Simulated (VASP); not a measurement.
# TiOs (R-3m) in VASP: a series of runs, part 2 of 2

VASP 6.6.1.

## 3. Electric field gradients, PBEsol (equal xy, yz and zx shear strains of +2 %)

The input, INCAR:

```
SYSTEM = TiOs
PREC     = Accurate       ! precision mode
ENCUT    = 520            ! plane-wave cutoff, eV
EDIFF    = 1E-8           ! SCF threshold, eV
ISMEAR   = -1             ! smearing method
SIGMA    = 0.03           ! smearing width, eV
LREAL    = .FALSE.        ! projectors in reciprocal space
LASPH    = .TRUE.         ! aspherical terms in the spheres
NELM     = 60             ! most SCF steps
ALGO     = Normal         ! electronic algorithm
ISIF     = 2              ! what is computed and relaxed
LWAVE    = .FALSE.        ! write WAVECAR
LCHARG   = .FALSE.        ! write CHGCAR
GGA      = PS             ! functional
LEFG     = .TRUE.       
NBANDS   = 17             ! bands
```

The input, KPOINTS:

```
Automatic mesh
0
G
  13 13 13
  0 0 0
```

The input, POSCAR:

```
TiOs
1.0
    3.0800000000      0.0308000000      0.0308000000
    0.0308000000      3.0800000000      0.0308000000
    0.0308000000      0.0308000000      3.0800000000
Ti Os
1 1
Direct
    0.5000000000      0.5000000000      0.5000000000
    0.0000000000      0.0000000000      0.0000000000
```

Potentials or basis: VASP PAW PBE potentials, release 64 (Ti_sv, Os).

The run is started by

```bash
> cat potpaw_PBE.64/Ti_sv/POTCAR potpaw_PBE.64/Os/POTCAR > POTCAR
> mpirun -np 1 vasp_std > vasp.out
```

OUTCAR:

```text
SYSTEM = TiOs
   PREC = Accurate
   ENCUT = 520
   EDIFF = 1E-8
   ISMEAR = -1
   LREAL = .FALSE.
   LASPH = .TRUE.
   NELM = 60
   ISIF = 2
   GGA = PS

 ion  position               nearest neighbor table
   1  0.500  0.500  0.500-   2 2.65   2 2.65   2 2.65   2 2.65   2 2.65   2 2.65   2 2.72   2 2.72

   2  0.000  0.000  0.000-   1 2.65   1 2.65   1 2.65   1 2.65   1 2.65   1 2.65   1 2.72   1 2.72

  LATTYP: Found a trigonal (rhomboedric) cell.
 ALAT       =     3.0803079846
 COS(alpha) =     0.0200959808

  Lattice vectors:

 A1 = (   3.0800000000,   0.0308000000,   0.0308000000)
 A2 = (   0.0308000000,   3.0800000000,   0.0308000000)
 A3 = (   0.0308000000,   0.0308000000,   3.0800000000)

Analysis of symmetry for initial positions (statically):
[... 673 lines left out ...]
  energy-cutoff  :      520.00
  volume of cell :       29.21
      direct lattice vectors                 reciprocal lattice vectors
     3.080000000  0.030800000  0.030800000     0.324739630 -0.003215244 -0.003215244
     0.030800000  3.080000000  0.030800000    -0.003215244  0.324739630 -0.003215244
     0.030800000  0.030800000  3.080000000    -0.003215244 -0.003215244  0.324739630

 POSITION                                       TOTAL-FORCE (eV/Angst)
 -----------------------------------------------------------------------------------
      1.57080      1.57080      1.57080         0.000000     -0.000000      0.000000
      0.00000      0.00000      0.00000        -0.000000      0.000000     -0.000000
 -----------------------------------------------------------------------------------
    total drift:                                0.000000      0.000000     -0.000000

  FREE ENERGIE OF THE ION-ELECTRON SYSTEM (eV)
  ---------------------------------------------------
  free  energy   TOTEN  =       -22.0040114899 eV

  energy  without entropy=      -22.0028920805  energy(sigma->0) =      -22.00345179

 Electric field gradients (V/A^2)
---------------------------------------------------------------------
 ion       V_xx      V_yy      V_zz      V_xy      V_xz      V_yz
---------------------------------------------------------------------
   1      -0.000     0.000    -0.000     2.470     2.470     2.470
   2       0.000     0.000     0.000    -1.784    -1.784    -1.784
---------------------------------------------------------------------

 Electric field gradients after diagonalization (V/A^2)
 (convention: |V_zz| > |V_xx| > |V_yy|)
----------------------------------------------------------------------
 ion       V_xx      V_yy      V_zz     asymmetry (V_yy - V_xx)/ V_zz
----------------------------------------------------------------------
   1      -2.470    -2.470     4.939       0.000
   2       1.784     1.784    -3.568       0.000
----------------------------------------------------------------------

           NMR quadrupolar parameters

 Cq : quadrupolar parameter    Cq=e*Q*V_zz/h
 eta: asymmetry parameters     (V_yy - V_xx)/ V_zz
 Q  : nuclear electric quadrupole moment in mb (millibarn)
----------------------------------------------------------------------
 ion       Cq(MHz)       eta       Q (mb)
----------------------------------------------------------------------
   1       0.012       0.000       1.000
   2      -0.009       0.000       1.000
----------------------------------------------------------------------
```

stdout:

```text
POSCAR found type information on POSCAR TiOs
 POSCAR found :  2 types and       2 ions
 scaLAPACK will be used
 -----------------------------------------------------------------------------
|                                                                             |
|                                                                             |
|     You enforced a specific xc type in the INCAR file but a different       |
|     I HOPE YOU KNOW WHAT YOU ARE DOING!                                     |
|                                                                             |
 -----------------------------------------------------------------------------

 LDA part: xc-table for (Slater+PW92), standard interpolation
 POSCAR, INCAR and KPOINTS ok, starting setup
 FFT: planning ... GRIDC
 FFT: planning ... GRID_SOFT
 FFT: planning ... GRID
 WAVECAR not read
 entering main loop
ion   1

ion   2
```

Wall time 2.2 min (1 thread of Oxide Virtual Turin-like, shared host); peak memory 0.2 GiB.

Results:

- Free energy: -22.0040 eV
- Pressure: -4.5 GPa
- Band gap on the k mesh: zero (bands 10 and 11 overlap by 1.07 eV)
- Largest electric field gradient by atom: Ti +4.9; Os -3.6 V/Å²

Electric field gradients, principal values (V/Å²):
| atom | least | middle | greatest (by size) |
| --- | --- | --- | --- |
| 1 Ti | -2.470 | -2.470 | 4.939 |
| 2 Os | 1.784 | 1.784 | -3.568 |

Caveat: the cell differs from its parent crystal (equal xy, yz and zx shear strains of +2 %); the cell stands under tension; without QUAD_EFG the Cq values of the log hold for a quadrupole moment of 1 mb, not for the nuclei; the PAW data sets were made with another functional, which shifts forces and pressure a little; spin-orbit coupling is left out, which moves the levels of the heavy elements.
